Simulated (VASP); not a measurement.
# HfVF6 (Fm-3m) in VASP: a series of runs

The runs below take HfVF6 through single point, with PBEsol+U.

Everything below comes from runs of VASP 6.6.1. Logs are shortened: lines on timing, memory, paths and dates and some standing lists are left out, and cuts for length are marked.

**1. The structure**

It takes space group Fm-3m (No. 225, cubic). Conventional cell: a = 8.042 Å, b = 8.042 Å, c = 8.042 Å, α = 90.00°, β = 90.00°, γ = 90.00°. Hf (site symmetry m-3m) is surrounded by 6 F at 1.97 Å. V (site symmetry m-3m) has 6 F at 2.05 Å as nearest neighbours. Around F (site symmetry 4mm) lie 1 Hf at 1.97 Å and 1 V at 2.05 Å.

**2. Single point, PBEsol+U, collinear spin, typed start**

The input, INCAR:

```
SYSTEM = HfVF6
  PREC = Accurate
  ENCUT = 520
  EDIFF = 1E-6
  ISMEAR = 0
  SIGMA = 0.05
  LREAL = .False.
  LASPH = .True.
  NELM = 150
  ALGO = Fast
  ISIF = 2
  LWAVE = .False.
  LCHARG = .True.
  ISPIN = 2
  MAGMOM = 0 3 0 0 0 0 0 0
  LORBIT = 11
  LMAXMIX = 4
  LDAU = .True.
  LDAUTYPE = 2
  LDAUL = -1 2 -1
  LDAUU = 0 7 0
  LDAUJ = 0 0 0
  LDAUPRINT = 1
  GGA = PS
  LELF = .True.
  LVHAR = .True.
  NBANDS = 46
```

The input, KPOINTS:

```
Automatic mesh
0
Gamma
  4 4 4
  0 0 0
```

The input, POSCAR:

```
HfVF6
1.0
    0.0000000000      4.0209999700      4.0209999700
    4.0209999700      0.0000000000      4.0209999700
    4.0209999700      4.0209999700      0.0000000000
Hf V F
1 1 6
Direct
    0.0000000000      0.0000000000      0.0000000000
    0.5000000000      0.5000000000      0.5000000000
    0.2449100000      0.2449100000      0.7550900000
    0.7550900000      0.7550900000      0.2449100000
    0.7550900000      0.2449100000      0.2449100000
    0.2449100000      0.7550900000      0.7550900000
    0.2449100000      0.7550900000      0.2449100000
    0.7550900000      0.2449100000      0.7550900000
```

Potentials or basis: VASP PAW PBE potentials, release 64 (Hf_pv, V_sv, F).

On the command line:

```sh
> cat potpaw_PBE.64/Hf_pv/POTCAR potpaw_PBE.64/V_sv/POTCAR potpaw_PBE.64/F/POTCAR > POTCAR
> mpirun -np 1 vasp_std > vasp.out
```

OUTCAR:

```text
SYSTEM = HfVF6
   PREC = Accurate
   ENCUT = 520
   EDIFF = 1E-6
   ISMEAR = 0
   LREAL = .False.
   LASPH = .True.
   NELM = 150
   ISIF = 2
   ISPIN = 2
   LORBIT = 11
   GGA = PS

 ion  position               nearest neighbor table
   1  0.000  0.000  0.000-   3 1.97   4 1.97   5 1.97   6 1.97   7 1.97   8 1.97
   2  0.500  0.500  0.500-   3 2.05   4 2.05   5 2.05   6 2.05   7 2.05   8 2.05
   3  0.245  0.245  0.755-   1 1.97   2 2.05
   4  0.755  0.755  0.245-   1 1.97   2 2.05
   5  0.755  0.245  0.245-   1 1.97   2 2.05
   6  0.245  0.755  0.755-   1 1.97   2 2.05
   7  0.245  0.755  0.245-   1 1.97   2 2.05
   8  0.755  0.245  0.755-   1 1.97   2 2.05

  LATTYP: Found a face centered cubic cell.
 ALAT       =     8.0419999400

  Lattice vectors:

 A1 = (   0.0000000000,   4.0209999700,   4.0209999700)
 A2 = (   4.0209999700,   0.0000000000,   4.0209999700)
 A3 = (   4.0209999700,   4.0209999700,   0.0000000000)

Analysis of symmetry for initial positions (statically):
=====================================================================
 Subroutine PRICEL returns:
 Original cell was already a primitive cell.

 Routine SETGRP: Setting up the symmetry group for a
 face centered cubic supercell.

 Subroutine GETGRP returns: Found 48 space group operations
 (whereof 48 operations were pure point group operations)
 out of a pool of 48 trial point group operations.

The static configuration has the point symmetry O_h .

Analysis of symmetry for dynamics (positions and initial velocities):
=====================================================================
 Subroutine PRICEL returns:
 Original cell was already a primitive cell.

 Routine SETGRP: Setting up the symmetry group for a
 face centered cubic supercell.

 Subroutine GETGRP returns: Found 48 space group operations
 (whereof 48 operations were pure point group operations)
 out of a pool of 48 trial point group operations.

The dynamic configuration has the point symmetry O_h .

Analysis of structural, dynamic, and magnetic symmetry:
=====================================================================
 Subroutine PRICEL returns:
 Original cell was already a primitive cell.

 Routine SETGRP: Setting up the symmetry group for a
 face centered cubic supercell.

 Subroutine GETGRP returns: Found 48 space group operations
 (whereof 48 operations were pure point group operations)
 out of a pool of 48 trial point group operations.

The overall configuration has the point symmetry O_h .

 Subroutine INISYM returns: Found 48 space group operations
 (whereof 48 operations are pure point group operations),
 and found     1 'primitive' translations

----------------------------------------------------------------------------------------

                                     Primitive cell

  volume of cell :     130.0266

  direct lattice vectors                    reciprocal lattice vectors
     0.000000000  4.020999970  4.020999970    -0.124347178  0.124347178  0.124347178
     4.020999970  0.000000000  4.020999970     0.124347178 -0.124347178  0.124347178
     4.020999970  4.020999970  0.000000000     0.124347178  0.124347178 -0.124347178

  length of vectors
     5.686552692  5.686552692  5.686552692     0.215375631  0.215375631  0.215375631

  position of ions in fractional coordinates (direct lattice)
     0.000000000  0.000000000  0.000000000
     0.500000000  0.500000000  0.500000000
     0.244910000  0.244910000  0.755090000
     0.755090000  0.755090000  0.244910000
     0.755090000  0.244910000  0.244910000
     0.244910000  0.755090000  0.755090000
     0.244910000  0.755090000  0.244910000
     0.755090000  0.244910000  0.755090000

[... 94 lines left out ...]
   GGA     = PS    functional components
   LHFCALC =     F    Hartree Fock is set to
   AEXX    =    0.0000 exact exchange contribution
   IVDW    =     0    specifies the selected vdW correction
   LEPSILON=     F    determine dielectric tensor
   LRPA    =     F    only Hartree local field effects (RPA)
 spin polarized calculation
 RMM-DIIS sequential band-by-band and
 Gauss-broadening in eV      SIGMA  =   0.05
  energy-cutoff  :      520.00
  volume of cell :      130.03
 maximum number of plane-waves:      3515
   NGX = 21   NGY = 21   NGZ = 21

atom =   2  type =  2  l = 2

 onsite density matrix

spin component  1

  0.9325  0.0000  0.0000  0.0000 -0.0000
  0.0000  0.9325 -0.0000  0.0000  0.0000
  0.0000 -0.0000  0.0772 -0.0000 -0.0000
  0.0000  0.0000 -0.0000  0.9325 -0.0000
 -0.0000  0.0000 -0.0000 -0.0000  0.0772

spin component  2

  0.0131  0.0000  0.0000 -0.0000  0.0000
  0.0000  0.0131  0.0000 -0.0000  0.0000
  0.0000  0.0000  0.0656 -0.0000  0.0000
 -0.0000 -0.0000 -0.0000  0.0131 -0.0000
  0.0000  0.0000  0.0000 -0.0000  0.0656

 occupancies and eigenvectors

  o =  0.0131  v =  0.0000  0.0000  0.0000  0.0000  0.0000  0.0000  0.0226  0.0000  0.9997  0.0000      0.0000  0.0000  0.0000  0.0000  0.0000  0.0000  0.0000  0.0000  0.0000  0.0000
  o =  0.0131  v =  0.0000  0.0000  0.0000  0.0000  0.0000  0.0000 -0.9997 -0.0000  0.0226  0.0000      0.0000  0.0000  0.0000  0.0000  0.0000  0.0000  0.0000  0.0000  0.0000  0.0000
  o =  0.0131  v =  0.0000  0.0000  0.0000  0.0000  0.0000  1.0000  0.0000  0.0000  0.0000  0.0000      0.0000  0.0000  0.0000  0.0000  0.0000  0.0000  0.0000  0.0000  0.0000  0.0000
  o =  0.0656  v =  0.0000  0.0000  0.0000  0.0000  0.0000  0.0000  0.0000 -1.0000 -0.0000  0.0079      0.0000  0.0000  0.0000  0.0000  0.0000  0.0000  0.0000  0.0000  0.0000  0.0000
  o =  0.0656  v =  0.0000  0.0000  0.0000  0.0000  0.0000  0.0000  0.0000  0.0079 -0.0000  1.0000      0.0000  0.0000  0.0000  0.0000  0.0000  0.0000  0.0000  0.0000  0.0000  0.0000
  o =  0.0772  v =  0.0000  0.0000  0.9999 -0.0000  0.0119  0.0000  0.0000  0.0000  0.0000  0.0000      0.0000  0.0000  0.0000  0.0000  0.0000  0.0000  0.0000  0.0000  0.0000  0.0000
  o =  0.0772  v =  0.0000 -0.0000 -0.0119  0.0000  0.9999  0.0000  0.0000  0.0000  0.0000  0.0000      0.0000  0.0000  0.0000  0.0000  0.0000  0.0000  0.0000  0.0000  0.0000  0.0000
  o =  0.9325  v =  0.0000 -0.9884  0.0000 -0.1521 -0.0000  0.0000  0.0000  0.0000  0.0000  0.0000      0.0000  0.0000  0.0000  0.0000  0.0000  0.0000  0.0000  0.0000  0.0000  0.0000
  o =  0.9325  v =  0.0000 -0.1521  0.0000  0.9884  0.0000  0.0000  0.0000  0.0000  0.0000  0.0000      0.0000  0.0000  0.0000  0.0000  0.0000  0.0000  0.0000  0.0000  0.0000  0.0000
  o =  0.9325  v =  1.0000  0.0000  0.0000  0.0000  0.0000  0.0000  0.0000  0.0000  0.0000  0.0000      0.0000  0.0000  0.0000  0.0000  0.0000  0.0000  0.0000  0.0000  0.0000  0.0000

 number of electron      65.0000023 magnetization       2.9999994

 Free energy of the ion-electron system (eV)
  ---------------------------------------------------
  ext. energy  EPLUGINS =         0.00000000
  ---------------------------------------------------
  free energy    TOTEN  =       -56.13643036 eV

  energy without entropy =      -56.13643036  energy(sigma->0) =      -56.13643036

 E-fermi :   0.1053     XC(G=0):  -8.4223

 val. band max:       -0.1661093579   @ k =   0.5000   0.5000   0.0000
 cond. band min:       4.1990265943   @ k =   0.0000   0.0000   0.0000
 fundamental gap:      4.3651359523
 Fermi energy:         0.1053337234

 spin component 1

 k-point     1 :       0.0000    0.0000    0.0000
  band No.  band energies     occupation
      1     -62.3351      1.00000
      2     -36.3968      1.00000
      3     -36.3967      1.00000
      4     -36.3966      1.00000
      5     -31.0224      1.00000
      6     -31.0224      1.00000
[... 365 lines left out ...]
     43       8.0334      0.00000
     44       9.9467      0.00000
 Fermi energy:         0.1053337234

 spin component 2

 k-point     1 :       0.0000    0.0000    0.0000
  band No.  band energies     occupation
      1     -59.6320      1.00000
      2     -33.7345      1.00000
      3     -33.7345      1.00000
      4     -33.7344      1.00000
      5     -31.0098      1.00000
      6     -31.0098      1.00000
[... 365 lines left out ...]
     43       8.5031      0.00000
     44      10.2806      0.00000
 [bands above 44 left out]

------------------------ aborting loop because EDIFF is reached ----------------------------------------

  FORCE on cell =-STRESS in cart. coord.  units (eV):
  Direction    XX          YY          ZZ          XY          YZ          ZX
  --------------------------------------------------------------------------------------
  -------------------------------------------------------------------------------------
  Total        4.2075430      4.2075430      4.2075430     -0.0000000     -0.0000000      0.0000000
  in kB       51.8450076     51.8450076     51.8450076     -0.0000000     -0.0000000      0.0000000
  external PRESSURE =      51.8450076 kB  Pullay stress =       0.0000000 kB

 VOLUME and BASIS-vectors are now :
 -----------------------------------------------------------------------------
  energy-cutoff  :      520.00
  volume of cell :      130.03
      direct lattice vectors                 reciprocal lattice vectors
     0.000000000  4.020999970  4.020999970    -0.124347178  0.124347178  0.124347178
     4.020999970  0.000000000  4.020999970     0.124347178 -0.124347178  0.124347178
     4.020999970  4.020999970  0.000000000     0.124347178  0.124347178 -0.124347178

 POSITION                                       TOTAL-FORCE (eV/Angst)
 -----------------------------------------------------------------------------------
      0.00000      0.00000      0.00000        -0.000000      0.000000     -0.000000
      4.02100      4.02100      4.02100        -0.000000      0.000000     -0.000000
      4.02100      4.02100      1.96957         0.000000      0.000000     -0.166071
      4.02100      4.02100      6.07243         0.000000      0.000000      0.166071
      1.96957      4.02100      4.02100        -0.166071      0.000000      0.000000
      6.07243      4.02100      4.02100         0.166071      0.000000      0.000000
      4.02100      1.96957      4.02100         0.000000     -0.166071      0.000000
      4.02100      6.07243      4.02100         0.000000      0.166071      0.000000
 -----------------------------------------------------------------------------------
    total drift:                                0.000000     -0.000000      0.000000

  FREE ENERGIE OF THE ION-ELECTRON SYSTEM (eV)
  ---------------------------------------------------
  free  energy   TOTEN  =       -56.1364303606 eV

  energy  without entropy=      -56.1364303606  energy(sigma->0) =      -56.13643036

 total charge

# of ion       s       p       d       tot
------------------------------------------
    1        0.327   6.765   1.537   8.629
    2        2.132   6.121   3.100  11.352
    3        1.734   4.399   0.000   6.133
    4        1.734   4.399   0.000   6.133
    5        1.734   4.399   0.000   6.133
    6        1.734   4.399   0.000   6.133
    7        1.734   4.399   0.000   6.133
    8        1.734   4.399   0.000   6.133
--------------------------------------------------
tot         12.864  39.278   4.637  56.778

 magnetization (x)

# of ion       s       p       d       tot
------------------------------------------
    1       -0.001  -0.002   0.018   0.014
    2        0.013   0.013   2.769   2.795
    3       -0.001   0.001   0.000  -0.000
    4       -0.001   0.001   0.000  -0.000
    5       -0.001   0.001   0.000  -0.000
    6       -0.001   0.001   0.000  -0.000
    7       -0.001   0.001   0.000  -0.000
    8       -0.001   0.001   0.000  -0.000
--------------------------------------------------
tot          0.007   0.014   2.787   2.808
```

Run time: 2.2 min. Hardware: 1 thread of Intel Xeon Platinum 8488C (Sapphire Rapids), shared host; peak memory 0.34 GiB.

What came out:

```
Free energy                                           : -56.1364 eV
Pressure                                              : 5.2 GPa
Largest force                                         : 0.166 eV/Å
Band gap on the k mesh                                : 4.37 eV, indirect (least direct gap 4.74 eV)
Net moment                                            : 3.00 μB per cell
Site moments                                          : Hf +0.01; V +2.79; F -0.00 μB
Valence electrons inside the program's atomic spheres : Hf 8.63; V 11.35; F 6.13
```

Forces on the atoms (eV/Å):
```
Hf   0.000  0.000  0.000
V    0.000  0.000  0.000
F    0.000  0.000 -0.166
F    0.000  0.000  0.166
F   -0.166  0.000  0.000
F    0.166  0.000  0.000
F    0.000 -0.166  0.000
F    0.000  0.166  0.000
```

Eigenvalues of the final occupation matrices:
```csv
site,spin,trace,eigenvalues
site 2 d,1,2.95,0.08 0.08 0.93 0.93 0.93
site 2 d,2,0.17,0.01 0.01 0.01 0.07 0.07
```

Caveat: the PAW data sets were made with another functional, which shifts forces and pressure a little; spin-orbit coupling is left out, which moves the levels of the heavy elements. A k mesh can miss the band edges.

**3. Single point, PBEsol+U, collinear spin, zero start**

The input, INCAR:

```
  PREC = Accurate
  ENCUT = 520
  EDIFF = 1E-6
  ISMEAR = 0
  SIGMA = 0.05
  LREAL = False
  LASPH = True
  NELM = 150
  ALGO = Normal
  ISIF = 2
  LWAVE = False
  LCHARG = False
  ISPIN = 2
  MAGMOM = 0 0 0 0 0 0 0 0
  LORBIT = 11
  NUPDOWN = 0.0
  LMAXMIX = 4
  LDAU = True
  LDAUTYPE = 2
  LDAUL = -1 2 -1
  LDAUU = 0 7 0
  LDAUJ = 0 0 0
  LDAUPRINT = 1
  GGA = PS
  NBANDS = 46
```

The input, KPOINTS:

```
Automatic mesh
0
Gamma
  4 4 4
```

POSCAR is that of step 2.

Potentials or basis: VASP PAW PBE potentials, release 64 (Hf_pv, V_sv, F).

On the command line:

```sh
> cat potpaw_PBE.64/Hf_pv/POTCAR potpaw_PBE.64/V_sv/POTCAR potpaw_PBE.64/F/POTCAR > POTCAR
> mpirun -np 1 vasp_std > vasp.out
```

OUTCAR:

```text
PREC = Accurate
   ENCUT = 520
   EDIFF = 1E-6
   ISMEAR = 0
   LREAL = False
   LASPH = True
   NELM = 150
   ISIF = 2
   ISPIN = 2
   LORBIT = 11
   NUPDOWN = 0.0
   GGA = PS

 ion  position               nearest neighbor table
   1  0.000  0.000  0.000-   3 1.97   4 1.97   5 1.97   6 1.97   7 1.97   8 1.97
   2  0.500  0.500  0.500-   3 2.05   4 2.05   5 2.05   6 2.05   7 2.05   8 2.05
   3  0.245  0.245  0.755-   1 1.97   2 2.05
   4  0.755  0.755  0.245-   1 1.97   2 2.05
   5  0.755  0.245  0.245-   1 1.97   2 2.05
   6  0.245  0.755  0.755-   1 1.97   2 2.05
   7  0.245  0.755  0.245-   1 1.97   2 2.05
   8  0.755  0.245  0.755-   1 1.97   2 2.05

  LATTYP: Found a face centered cubic cell.
 ALAT       =     8.0419999400

  Lattice vectors:

[... 1016 lines left out ...]
      4.02100      4.02100      6.07243         0.000000      0.000000     -0.587667
      1.96957      4.02100      4.02100         0.587667      0.000000     -0.000000
      6.07243      4.02100      4.02100        -0.587667      0.000000     -0.000000
      4.02100      1.96957      4.02100         0.000000      0.587667     -0.000000
      4.02100      6.07243      4.02100         0.000000     -0.587667     -0.000000
 -----------------------------------------------------------------------------------
    total drift:                                0.000000     -0.000000      0.000000

  FREE ENERGIE OF THE ION-ELECTRON SYSTEM (eV)
  ---------------------------------------------------
  free  energy   TOTEN  =       -50.1859367068 eV

  energy  without entropy=      -50.1643318586  energy(sigma->0) =      -50.17513428

 total charge

# of ion       s       p       d       tot
------------------------------------------
    1        0.320   6.744   1.614   8.677
    2        2.141   6.127   2.938  11.205
    3        1.734   4.389   0.000   6.123
    4        1.734   4.389   0.000   6.123
    5        1.734   4.389   0.000   6.123
    6        1.734   4.389   0.000   6.123
    7        1.734   4.389   0.000   6.123
    8        1.734   4.389   0.000   6.123
--------------------------------------------------
tot         12.863  39.206   4.551  56.621

 magnetization (x)

# of ion       s       p       d       tot
------------------------------------------
    1       -0.000   0.000   0.000   0.000
    2        0.000   0.000  -0.000   0.000
    3       -0.000   0.000   0.000  -0.000
    4       -0.000   0.000   0.000  -0.000
    5       -0.000   0.000   0.000  -0.000
    6       -0.000   0.000   0.000  -0.000
    7       -0.000   0.000   0.000  -0.000
    8       -0.000   0.000   0.000  -0.000
--------------------------------------------------
tot         -0.000   0.000  -0.000  -0.000
```

OSZICAR:

```text
N       E                     dE             d eps       ncg     rms          rms(c)
DAV:   1     0.627016426057E+03    0.62702E+03   -0.36285E+04  1552   0.137E+03
DAV:   2    -0.155888878549E+02   -0.64261E+03   -0.62426E+03  1728   0.401E+02
[... 15 lines left out ...]
DAV:  18    -0.501865145572E+02    0.10642E-02   -0.91780E-04  1728   0.155E-01    0.155E+00
DAV:  19    -0.501859281071E+02    0.58645E-03   -0.98218E-04  1688   0.194E-01    0.180E-01
DAV:  20    -0.501859382597E+02   -0.10153E-04   -0.21636E-04  1792   0.585E-02    0.597E-02
DAV:  21    -0.501859393032E+02   -0.10436E-05   -0.63933E-06  1584   0.161E-02    0.109E-01
DAV:  22    -0.501859371880E+02    0.21152E-05   -0.55474E-06  1632   0.152E-02    0.703E-02
DAV:  23    -0.501859367068E+02    0.48120E-06   -0.11546E-06  1142   0.614E-03
   1 F= -.50185937E+02 E0= -.50175134E+02  d E =-.216048E-01  mag=     0.0000
```

Run time: 2.3 min. Hardware: 1 thread of Intel Xeon Platinum 8488C (Sapphire Rapids), shared host; peak memory 0.36 GiB.

Results:

```
Free energy                                           : -50.1859 eV
Pressure                                              : 3.2 GPa
Largest force                                         : 0.588 eV/Å
Net moment                                            : 0.00 μB per cell
Valence electrons inside the program's atomic spheres : Hf 8.68; V 11.21; F 6.12
```

Forces in eV/Å, atoms in the order of the input:
```
Hf   0.000  0.000  0.000
V    0.000  0.000  0.000
F    0.000  0.000  0.588
F    0.000  0.000 -0.588
F    0.588  0.000  0.000
F   -0.588  0.000  0.000
F    0.000  0.588  0.000
F    0.000 -0.588  0.000
```

Eigenvalues of the final occupation matrices:
```csv
site,spin,trace,eigenvalues
site 2 d,1,1.48,0.08 0.08 0.44 0.44 0.44
site 2 d,2,1.48,0.08 0.08 0.44 0.44 0.44
```

Caveat: the PAW data sets were made with another functional, which shifts forces and pressure a little; the total moment is fixed, so each spin has its own Fermi level.
